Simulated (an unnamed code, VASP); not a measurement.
# BP: VASP beside the unnamed code

Aim: how closely do two programs agree when they are given the same cell, functional and k mesh? The cell is taken from a series of runs on this material, whose earlier steps may have relaxed, scaled, displaced or heated it; both programs get it as it stands.

Main program and level: unnamed code; plane waves, with VASP 6.6.1 beside it; LDA.

**1. The starting structure**

Symmetry: F-43m, No. 216, cubic system. Conventional cell: a = 4.445 Å, b = 4.445 Å, c = 4.445 Å, α = 90.00°, β = 90.00°, γ = 90.00°. Nearest to B lie 4 P at 1.92 Å. Nearest to P lie 4 B at 1.92 Å. Farther neighbours are not listed.

Structure file:

```xyz
2
Lattice="0.0000 2.2227 2.2227 2.2227 0.0000 2.2227 2.2227 2.2227 0.0000" Properties=species:S:1:pos:R:3 pbc="T T T"
B     0.0000    0.0000    0.0000
P     3.3340    3.3340    3.3340
```

**2. VASP: single point, LDA**

With cell and atoms fixed, the geometry can't cause a difference; cores, projectors, grids and the points listed under the comparison can.

Lines of VASP's logs that name or quote its potential files are left out.

INCAR

```
SYSTEM = BP
PREC = Accurate
ENCUT = 420
EDIFF = 1E-06
NELM = 120
ISMEAR = 0
SIGMA = 0.01
LREAL = .FALSE.
ALGO = Normal
GGA = PW92
NBANDS = 10
LORBIT = 11
LWAVE = .FALSE.
LCHARG = .FALSE.
ISIF = 2
LASPH = .TRUE.
GGA_COMPAT = .FALSE.
EFERMI = MIDGAP
```

POSCAR

```
BP
1.0
    0.0000000000      2.2226808807      2.2226808807
    2.2226808807      0.0000000000      2.2226808807
    2.2226808807      2.2226808807      0.0000000000
B P
1 1
Direct
    0.0000000000      0.0000000000      0.0000000000
    0.7500000000      0.7500000000      0.7500000000
```

KPOINTS

```
Automatic mesh
0
Gamma
10 10 10
0 0 0
```

Potentials, in the order of the species: B and P (LDA family, release 64).

Run with:

```sh
$ mpirun -np 1 vasp_std
```

Numbers of over 12 decimals in the logs are rounded to 6 here.

The program printed:

```text
[banner, memory and clock lines left out]
running    1 mpi-ranks, on    1 nodes
 distrk:  each k-point on    1 cores,    1 groups
 distr:  one band on    1 cores,    1 groups

 POSCAR found type information on POSCAR B P
 POSCAR found :  2 types and       2 ions
|                                                                             |
|               ----> ADVICE to this user running VASP <----                  |
|                                                                             |
|     You enforced a specific xc type in the INCAR file but a different       |
|     [... a line on the potential file left out ...]
|     I HOPE YOU KNOW WHAT YOU ARE DOING!                                     |
|                                                                             |

 LDA part: xc-table for (Slater(with rela. corr.)+PW92), standard interpolation
 POSCAR, INCAR and KPOINTS ok, starting setup
 FFT: planning ... GRIDC
 FFT: planning ... GRID_SOFT
 FFT: planning ... GRID
 WAVECAR not read
 entering main loop
       N       E                     dE             d eps       ncg     rms          rms(c)
DAV:   1     0.476575953593E+01    0.47658E+01   -0.35399E+03   940   0.607E+02
DAV:   2    -0.149106229821E+02   -0.19676E+02   -0.18984E+02  1314   0.104E+02
DAV:   3    -0.153675980035E+02   -0.45698E+00   -0.45599E+00  1110   0.147E+01
DAV:   4    -0.153694984538E+02   -0.19005E-02   -0.19003E-02  1142   0.111E+00
DAV:   5    -0.153695071787E+02   -0.87249E-05   -0.87248E-05  1106   0.692E-02    0.802E+00
DAV:   6    -0.145403539621E+02    0.82915E+00   -0.18799E+00  1032   0.651E+00    0.424E+00
DAV:   7    -0.144061649714E+02    0.13419E+00   -0.33125E-01  1206   0.307E+00    0.134E+00
DAV:   8    -0.143928519731E+02    0.13313E-01   -0.36416E-02  1114   0.107E+00    0.259E-01
DAV:   9    -0.143928867615E+02   -0.34788E-04   -0.73320E-04  1058   0.207E-01    0.174E-01
DAV:  10    -0.143928819904E+02    0.47710E-05   -0.13865E-04  1054   0.701E-02    0.358E-02
DAV:  11    -0.143928838234E+02   -0.18330E-05   -0.63127E-06  1168   0.137E-02    0.398E-02
DAV:  12    -0.143928835304E+02    0.29303E-06   -0.17727E-06   564   0.624E-03
   1 F= -.14392884E+02 E0= -.14392884E+02  d E =0.000000E+00
```

Hardware: 1 MPI rank of Intel Xeon 6975P-C (Granite Rapids), shared host.

From OUTCAR (step 2):

```text
ion  position               nearest neighbor table
   1  0.000  0.000  0.000-   2 1.92   2 1.92   2 1.92   2 1.92
   2  0.750  0.750  0.750-   1 1.92   1 1.92   1 1.92   1 1.92

  LATTYP: Found a face centered cubic cell.
 ALAT       =     4.4453617614

 Subroutine GETGRP returns: Found 24 space group operations
 (whereof 24 operations were pure point group operations)

The static configuration has the point symmetry T_d .

 Found     47 irreducible k-points:

   k-points           NKPTS =     47   k-points in BZ     NKDIM =     47   number of bands    NBANDS=     10

   dimension x,y,z NGX =    24 NGY =   24 NGZ =   24
   dimension x,y,z NGXF=    48 NGYF=   48 NGZF=   48

   ENCUT  =  420.0 eV  30.87 Ry    5.56 a.u.   5.25  5.25  5.25*2*pi/ulx,y,z

   NELECT =       8.0000    total number of electrons

 k-points in reciprocal lattice and weights: Automatic mesh
   0.00000000  0.00000000  0.00000000       0.001
   0.10000000  0.00000000  0.00000000       0.008
   0.20000000  0.00000000  0.00000000       0.008
   0.30000000  0.00000000  0.00000000       0.008
   0.40000000  0.00000000  0.00000000       0.008
   0.50000000  0.00000000  0.00000000       0.004
   0.10000000  0.10000000  0.00000000       0.006
   0.20000000  0.10000000  0.00000000       0.024
   0.30000000  0.10000000  0.00000000       0.024
[...]
-0.30000000  0.40000000  0.20000000       0.024
  -0.30000000  0.50000000  0.20000000       0.012

 average (electrostatic) potential at core
       1 -29.1090       2 -81.5478

 E-fermi :   8.7197

 k-point     1 :       0.0000    0.0000    0.0000
  band No.  band energies     occupation
      1      -7.7828      2.00000
      2       8.1603      2.00000
      3       8.1603      2.00000
      4       8.1603      2.00000
      5      11.6446      0.00000
      6      11.6446      0.00000
      7      11.6446      0.00000
      8      16.4916      0.00000
      9      19.8719      0.00000
    ...

 k-point     2 :       0.1000    0.0000    0.0000
  band No.  band energies     occupation
      1      -7.5936      2.00000
      2       6.8251      2.00000
      3       7.8516      2.00000
      4       7.8516      2.00000
      5      12.0724      0.00000
      6      12.0724      0.00000
      7      12.1306      0.00000
      8      16.9292      0.00000
      9      19.7739      0.00000
    ...

 k-point     3 :       0.2000    0.0000    0.0000
  band No.  band energies     occupation
      1      -7.0324      2.00000
      2       4.4035      2.00000
      3       7.2704      2.00000
      4       7.2704      2.00000
      5      12.4392      0.00000
      6      12.8097      0.00000
      7      12.8097      0.00000
      8      17.8405      0.00000
      9      19.1271      0.00000
    ...

  Total        0.7307366      0.7307366      0.7307366     -0.0000000     -0.0000000      0.0000000
  in kB       53.3101767     53.3101767     53.3101767     -0.0000000     -0.0000000      0.0000000
  external PRESSURE =      53.3101767 kB  Pullay stress =       0.0000000 kB

  energy-cutoff  :      420.00
  volume of cell :       21.96
      direct lattice vectors                 reciprocal lattice vectors
     0.000000000  2.222680881  2.222680881    -0.224953570  0.224953570  0.224953570
     2.222680881  0.000000000  2.222680881     0.224953570 -0.224953570  0.224953570
     2.222680881  2.222680881  0.000000000     0.224953570  0.224953570 -0.224953570

 POSITION                                       TOTAL-FORCE (eV/Angst)
 -----------------------------------------------------------------------------------
      0.00000      0.00000      0.00000        -0.000000     -0.000000     -0.000000
      3.33402      3.33402      3.33402         0.000000      0.000000      0.000000
 -----------------------------------------------------------------------------------
    total drift:                                0.000000      0.000000     -0.000000

  FREE ENERGIE OF THE ION-ELECTRON SYSTEM (eV)
  ---------------------------------------------------
  free  energy   TOTEN  =       -14.3928835304 eV

  energy  without entropy=      -14.3928835304  energy(sigma->0) =      -14.39288353

 total charge
# of ion       s       p       d       tot
------------------------------------------
    1        0.676   1.359   0.000   2.034
    2        0.995   1.622   0.000   2.617
--------------------------------------------------
tot          1.671   2.981   0.000   4.652

[... 3 further parts left out ...]
```

The run ends at a pressure of 5.33 GPa.

**3. The unnamed code: single point, LDA**

The unnamed code runs on its default PAW (the set named soft_2) files.

The same cell, functional (in two slightly different forms), mesh and smearing now go to the unnamed code, which takes its cutoff from its data sets.

input.yaml

```yaml
crystal:
  lattice:
    - [0.0, 2.2226808807, 2.2226808807]
    - [2.2226808807, 0.0, 2.2226808807]
    - [2.2226808807, 2.2226808807, 0.0]
  atoms:
    - { symbol: B, position: [0.0, 0.0, 0.0] }
    - { symbol: P, position: [0.75, 0.75, 0.75] }
kpoints:
  mp_grid: { grid: [10, 10, 10] }
hamiltonian:
  xc: lda
scf:
  occupations: { method: gaussian, width: 0.01 }
  n_extra_bands: 8
output:
  eigenvalues: true
  eigenstates:
    kpoints:
      - [0.0, 0.420022036, 0.420022036]
      - [0.0, 0.422852041, 0.422852041]
      - [0.002830005, 0.420022036, 0.422852041]
      - [0.002830005, 0.422852041, 0.420022036]
      - [0.002001116, 0.422023152, 0.424024268]
      - [-0.002001116, 0.422023152, 0.420022036]
      - [0.002001116, 0.424024268, 0.422023152]
      - [-0.002001116, 0.420022036, 0.422023152]
      - [0.004002232, 0.422023152, 0.422023152]
      - [0.0, 0.41802092, 0.422023152]
      - [0.003267809, 0.423289845, 0.423289845]
      - [0.0, 0.420022036, 0.423289845]
      - [0.0, 0.423289845, 0.420022036]
      - [0.003267809, 0.420022036, 0.420022036]
      - [0.0, 0.417192031, 0.417192031]
      - [-0.002830005, 0.420022036, 0.417192031]
      - [-0.002830005, 0.417192031, 0.420022036]
      - [-0.002001116, 0.41802092, 0.416019804]
      - [0.002001116, 0.41802092, 0.420022036]
      - [-0.002001116, 0.416019804, 0.41802092]
      - [0.002001116, 0.420022036, 0.41802092]
      - [-0.004002232, 0.41802092, 0.41802092]
      - [0.0, 0.422023152, 0.41802092]
      - [-0.003267809, 0.416754228, 0.416754228]
      - [0.0, 0.420022036, 0.416754228]
      - [0.0, 0.416754228, 0.420022036]
      - [-0.003267809, 0.420022036, 0.420022036]
      - [0.0, 0.430634556, 0.430634556]
      - [0.010612519, 0.420022036, 0.430634556]
      - [0.010612519, 0.430634556, 0.420022036]
      - [0.007504184, 0.427526221, 0.435030405]
      - [-0.007504184, 0.427526221, 0.420022036]
      - [0.007504184, 0.435030405, 0.427526221]
      - [-0.007504184, 0.420022036, 0.427526221]
      - [0.015008369, 0.427526221, 0.427526221]
      - [0.0, 0.412517852, 0.427526221]
      - [0.012254282, 0.432276318, 0.432276318]
      - [0.0, 0.420022036, 0.432276318]
      - [0.0, 0.432276318, 0.420022036]
      - [0.012254282, 0.420022036, 0.420022036]
      - [0.0, 0.409409517, 0.409409517]
      - [-0.010612519, 0.420022036, 0.409409517]
      - [-0.010612519, 0.409409517, 0.420022036]
      - [-0.007504184, 0.412517852, 0.405013667]
      - [0.007504184, 0.412517852, 0.420022036]
      - [-0.007504184, 0.405013667, 0.412517852]
      - [0.007504184, 0.420022036, 0.412517852]
      - [-0.015008369, 0.412517852, 0.412517852]
      - [0.0, 0.427526221, 0.412517852]
      - [-0.012254282, 0.407767754, 0.407767754]
      - [0.0, 0.420022036, 0.407767754]
      - [0.0, 0.407767754, 0.420022036]
      - [-0.012254282, 0.420022036, 0.420022036]
      - [0.0, 0.0, 0.0]
      - [0.0, 0.002830005, 0.002830005]
      - [0.002830005, 0.0, 0.002830005]
      - [0.002830005, 0.002830005, 0.0]
      - [0.002001116, 0.002001116, 0.004002232]
      - [-0.002001116, 0.002001116, 0.0]
      - [0.002001116, 0.004002232, 0.002001116]
      - [-0.002001116, 0.0, 0.002001116]
      - [0.004002232, 0.002001116, 0.002001116]
      - [0.0, -0.002001116, 0.002001116]
      - [0.003267809, 0.003267809, 0.003267809]
      - [0.0, 0.0, 0.003267809]
      - [0.0, 0.003267809, 0.0]
      - [0.003267809, 0.0, 0.0]
      - [0.0, -0.002830005, -0.002830005]
      - [-0.002830005, 0.0, -0.002830005]
      - [-0.002830005, -0.002830005, 0.0]
      - [-0.002001116, -0.002001116, -0.004002232]
      - [0.002001116, -0.002001116, 0.0]
      - [-0.002001116, -0.004002232, -0.002001116]
      - [0.002001116, 0.0, -0.002001116]
      - [-0.004002232, -0.002001116, -0.002001116]
      - [0.0, 0.002001116, -0.002001116]
      - [-0.003267809, -0.003267809, -0.003267809]
      - [0.0, 0.0, -0.003267809]
      - [0.0, -0.003267809, 0.0]
      - [-0.003267809, 0.0, 0.0]
      - [0.0, 0.010612519, 0.010612519]
      - [0.010612519, 0.0, 0.010612519]
      - [0.010612519, 0.010612519, 0.0]
      - [0.007504184, 0.007504184, 0.015008369]
      - [-0.007504184, 0.007504184, 0.0]
      - [0.007504184, 0.015008369, 0.007504184]
      - [-0.007504184, 0.0, 0.007504184]
      - [0.015008369, 0.007504184, 0.007504184]
      - [0.0, -0.007504184, 0.007504184]
      - [0.012254282, 0.012254282, 0.012254282]
      - [0.0, 0.0, 0.012254282]
      - [0.0, 0.012254282, 0.0]
      - [0.012254282, 0.0, 0.0]
      - [0.0, -0.010612519, -0.010612519]
      - [-0.010612519, 0.0, -0.010612519]
      - [-0.010612519, -0.010612519, 0.0]
      - [-0.007504184, -0.007504184, -0.015008369]
      - [0.007504184, -0.007504184, 0.0]
      - [-0.007504184, -0.015008369, -0.007504184]
      - [0.007504184, 0.0, -0.007504184]
      - [-0.015008369, -0.007504184, -0.007504184]
      - [0.0, 0.007504184, -0.007504184]
      - [-0.012254282, -0.012254282, -0.012254282]
      - [0.0, 0.0, -0.012254282]
      - [0.0, -0.012254282, 0.0]
      - [-0.012254282, 0.0, 0.0]
checkpoint:
  read: start.run
  write: ck
  compress: false
  write_wavefunctions: false
  write_every: 100000
```

Run with:

```sh
$ dft run input.yaml --threads 4 --pin off --max-ram 8192MiB --backend cpu --events-out ev --progress --plain --runs-dir out
```

The program printed:

```text
scf.n_extra_bands = 8 over 4 filled bands (N_el = 8.0): the run solves 12 bands
Engine: dft, aarch64-unknown-linux-gnu
Pseudopotentials: kind: paw
Pseudopotential: B, paw, valence charge 3, recommended cutoff 420 eV (normal), B.paw
Pseudopotential: P, paw, valence charge 5, recommended cutoff 420 eV (normal), P.paw
Functional definition: SPW92
  exchange = slater_x
  correlation = pw_c
Crystal: 2 atoms, lattice volume = 21.961 Å³
Basis set: ecut = 420 eV, 411 PW (Γ)
Bands: 12, of which v1, the nominal top of the filled ones, is band 4 counted from 1 (3 counted from 0)
Symmetry: 24 space group operations
Space group: F-43m (ITA 216), of the structure as read, at distance tolerance 2.8e-5 Å
k-points: 47 of 1000 (time reversal used)
Non-local potential: B, projectors of the file, l = 0: 2, l = 1: 2, l = 2: 1
Non-local potential: P, projectors of the file, l = 0: 2, l = 1: 2, l = 2: 2
PAW form: soft (Blöchl's): semilocal exchange-correlation on the pseudo side does not see the compensation charge
PAW frozen core: B, regenerated for the run's functional, and the local potential with it (the file was generated under x = pbe(κ = 0.804, μ = 0.219515), c = pbe(β = 0.066725))
PAW frozen core: P, regenerated for the run's functional, and the local potential with it (the file was generated under x = pbe(κ = 0.804, μ = 0.219515), c = pbe(β = 0.066725))
PAW one-centre angular grid: B, 110 points (default); XC on 64 Gauss nodes
PAW one-centre angular grid: P, 110 points (default); XC on 64 Gauss nodes
Initial density: read from a saved state, or passed on in memory by an earlier SCF of this step, an earlier step, the calling program or the single point that the run made first
Stability of the state it starts from, as read at its close in the unpolarized treatment: not read negative (Ritz values of 1 − χ₀K, real part plus size of imaginary part, from 0.72 to 1.9, by its mixing steps under the symmetry group of the SCF that read it)
Initial wavefunctions: pseudopotential atomic-orbital guess
Functional: x = slater, c = lda
iter 1 solved again at ethr=1.38e-6 eV; its pass at ethr=3.10e-3 eV (dr2=1.10e-4 eV) is discarded
SCF iter   1: F=—  HF=-876.626082 eV  |F-HF|=—  |Δ(HF+E_count)|=         —  Δρ=2.88e-6  dr2=1.44e-9  ethr=1.38e-6  ⟨swp⟩=3.1  Hψ=5993  notcnv=0
eigensolver tolerance schedule: the retry pair's looser diagonalisation over-reported the residual by 76305.60 of it (diagonalisation noise at an unbounded share of the residual, at the tolerance the schedule requests for it); recorded, not acted on — ethr = c·dr2/N_el stays at c = 1.0e-1
preconditioner: auto → none  [insulator: Δε(μ)=1.114 eV  Ē_g=17.678 eV  σ=0.010 eV  W_gap=1.00  n_scr=0 (ndim 8)  ℏωp=22.4 eV  f_vac=0.000  D(μ)=0.00/eV (n_scr^D=0)  ε∞_Penn≈2.6]
SCF iter   2: F=—  HF=-876.626082 eV  |F-HF|=—  |Δ(HF+E_count)|=   3.80e-8  Δρ=1.09e-6  dr2=1.98e-10  ethr=1.80e-11  ⟨swp⟩=5.7  Hψ=2496  notcnv=0
SCF iter   3: F=-876.626082 eV  HF=-876.626082 eV  |F-HF|=6.37e-12  |Δ(HF+E_count)|=  2.73e-11  Δρ=5.50e-7  dr2=3.09e-11  ethr=2.48e-12  ⟨swp⟩=1.0  Hψ=1448  notcnv=0
SCF 1 converged in 3 iterations: F = -876.626082 eV  dr2 = 3.09e-11
  greatest PAW one-centre occupation: 0.773 electrons in one spin orbital (limit 2), on the P atom at site 1 (counted from 0), in its partial waves of l = 0
NSCF: frozen V_eff on 106 k-points
SCF converged after 3 iterations
Free energy (F): -876.626082 eV
Harris-Foulkes:  -876.626082 eV  (|F-HF|=6.37e-12)
Internal energy: -876.626082 eV  (E = F + TS)
E sigma→0 (E₀):  -876.626082 eV
Fermi energy:    10.471319 eV
--- Per-component energies (eV) ---
  E_band       = 25.689258
  E_kinetic    = 125.224719
  E_local      = -65.790574  (includes V_loc(G=0)·N_el)
  E_nonlocal   = 47.356616
  E_hartree    = 16.224036
  E_xc         = -95.491792
  E_vxc        = -101.937754  (∫ρ·V_xc dr)
  E_paw        = -612.871310  (= ΣΔE_a)
  E_vpaw       = -11.611841  (= ΣTr[D̂ρ^β])
  E_aug_tail   = -0.000000  (compensation charges beyond the density's cutoff)
  E_ewald      = -291.440962
  E_core_change = 0.163186  (= ΣΔE_core)
  E_smearing   = -0.000000  (= −TS)
  E_closure    = 0.000000  (closes the sum)
  Σ components = -876.626082   (vs F -876.626082, Δ=0.00e0)
--- Band table (eV; the first three rows and the last of 47) ---
  k-point 0: bands = [-6.0371, 9.9142, 9.9142, 9.9142, 13.3932, 13.3932, 13.3932, 18.2245, ... 4 higher]
  k-point 1: bands = [-5.8480, 8.5787, 9.6056, 9.6056, 13.8194, 13.8194, 13.8745, 18.6663, ... 4 higher]
  k-point 2: bands = [-5.2871, 6.1563, 9.0244, 9.0244, 14.1767, 14.5533, 14.5533, 19.5837, ... 4 higher]
  k-point 46: bands = [-0.5858, 1.6412, 4.0345, 4.1884, 14.4551, 15.3854, 18.4617, 18.8719, ... 4 higher]
```

Run time: 0.83 s. Hardware: 4 threads of Arm Neoverse V2, shared host; peak memory 0.26 GiB.

In the SCF lines HF is the Harris–Foulkes energy and dr2 the Hartree energy of the density residual, in eV; the loop may stop once dr2 is under the threshold and the program's other checks hold. Hψ counts applications of the Hamiltonian.

**4. Differences**

Known differences besides the potentials themselves: VASP's log shows a relativistic correction to its local exchange, the unnamed code's none. Total energies have different zeros and are not compared.

The two programs side by side:

| quantity | unnamed code | VASP | difference |
| --- | --- | --- | --- |
| gap on the k mesh (eV) | 1.114 | 1.119 | -0.004 |

A gap on the mesh is an upper bound, since the band edges may lie between its points.

**5. Summary of results**

| Property | Result |
| --- | --- |
| difference in gap on the k mesh (single point, LDA) | -0.0044 eV |

What this shows: The difference in gap on the k mesh is -0.0044 eV (single point, LDA), within the 0.08 eV picked in this series as the mark of a large difference. Such differences can come from data sets, numerical settings and the points named under the comparisons, not from the functional's error against experiment.

[Lines on the potential files, build, host, timing and source positions are cut from VASP's logs without a mark.]

[Logs are printed without paths, hosts, clocks, repeated set-up lines and the standing remarks that a program may print on its own settings, such as how far it seeks lower states.]

[Hosts, paths, dates, database ids (printed as entryN), source tags and the programs' standing remarks are cut or masked in the printed files.]

[VASP runs that did not converge can be left out without a line of their own.]
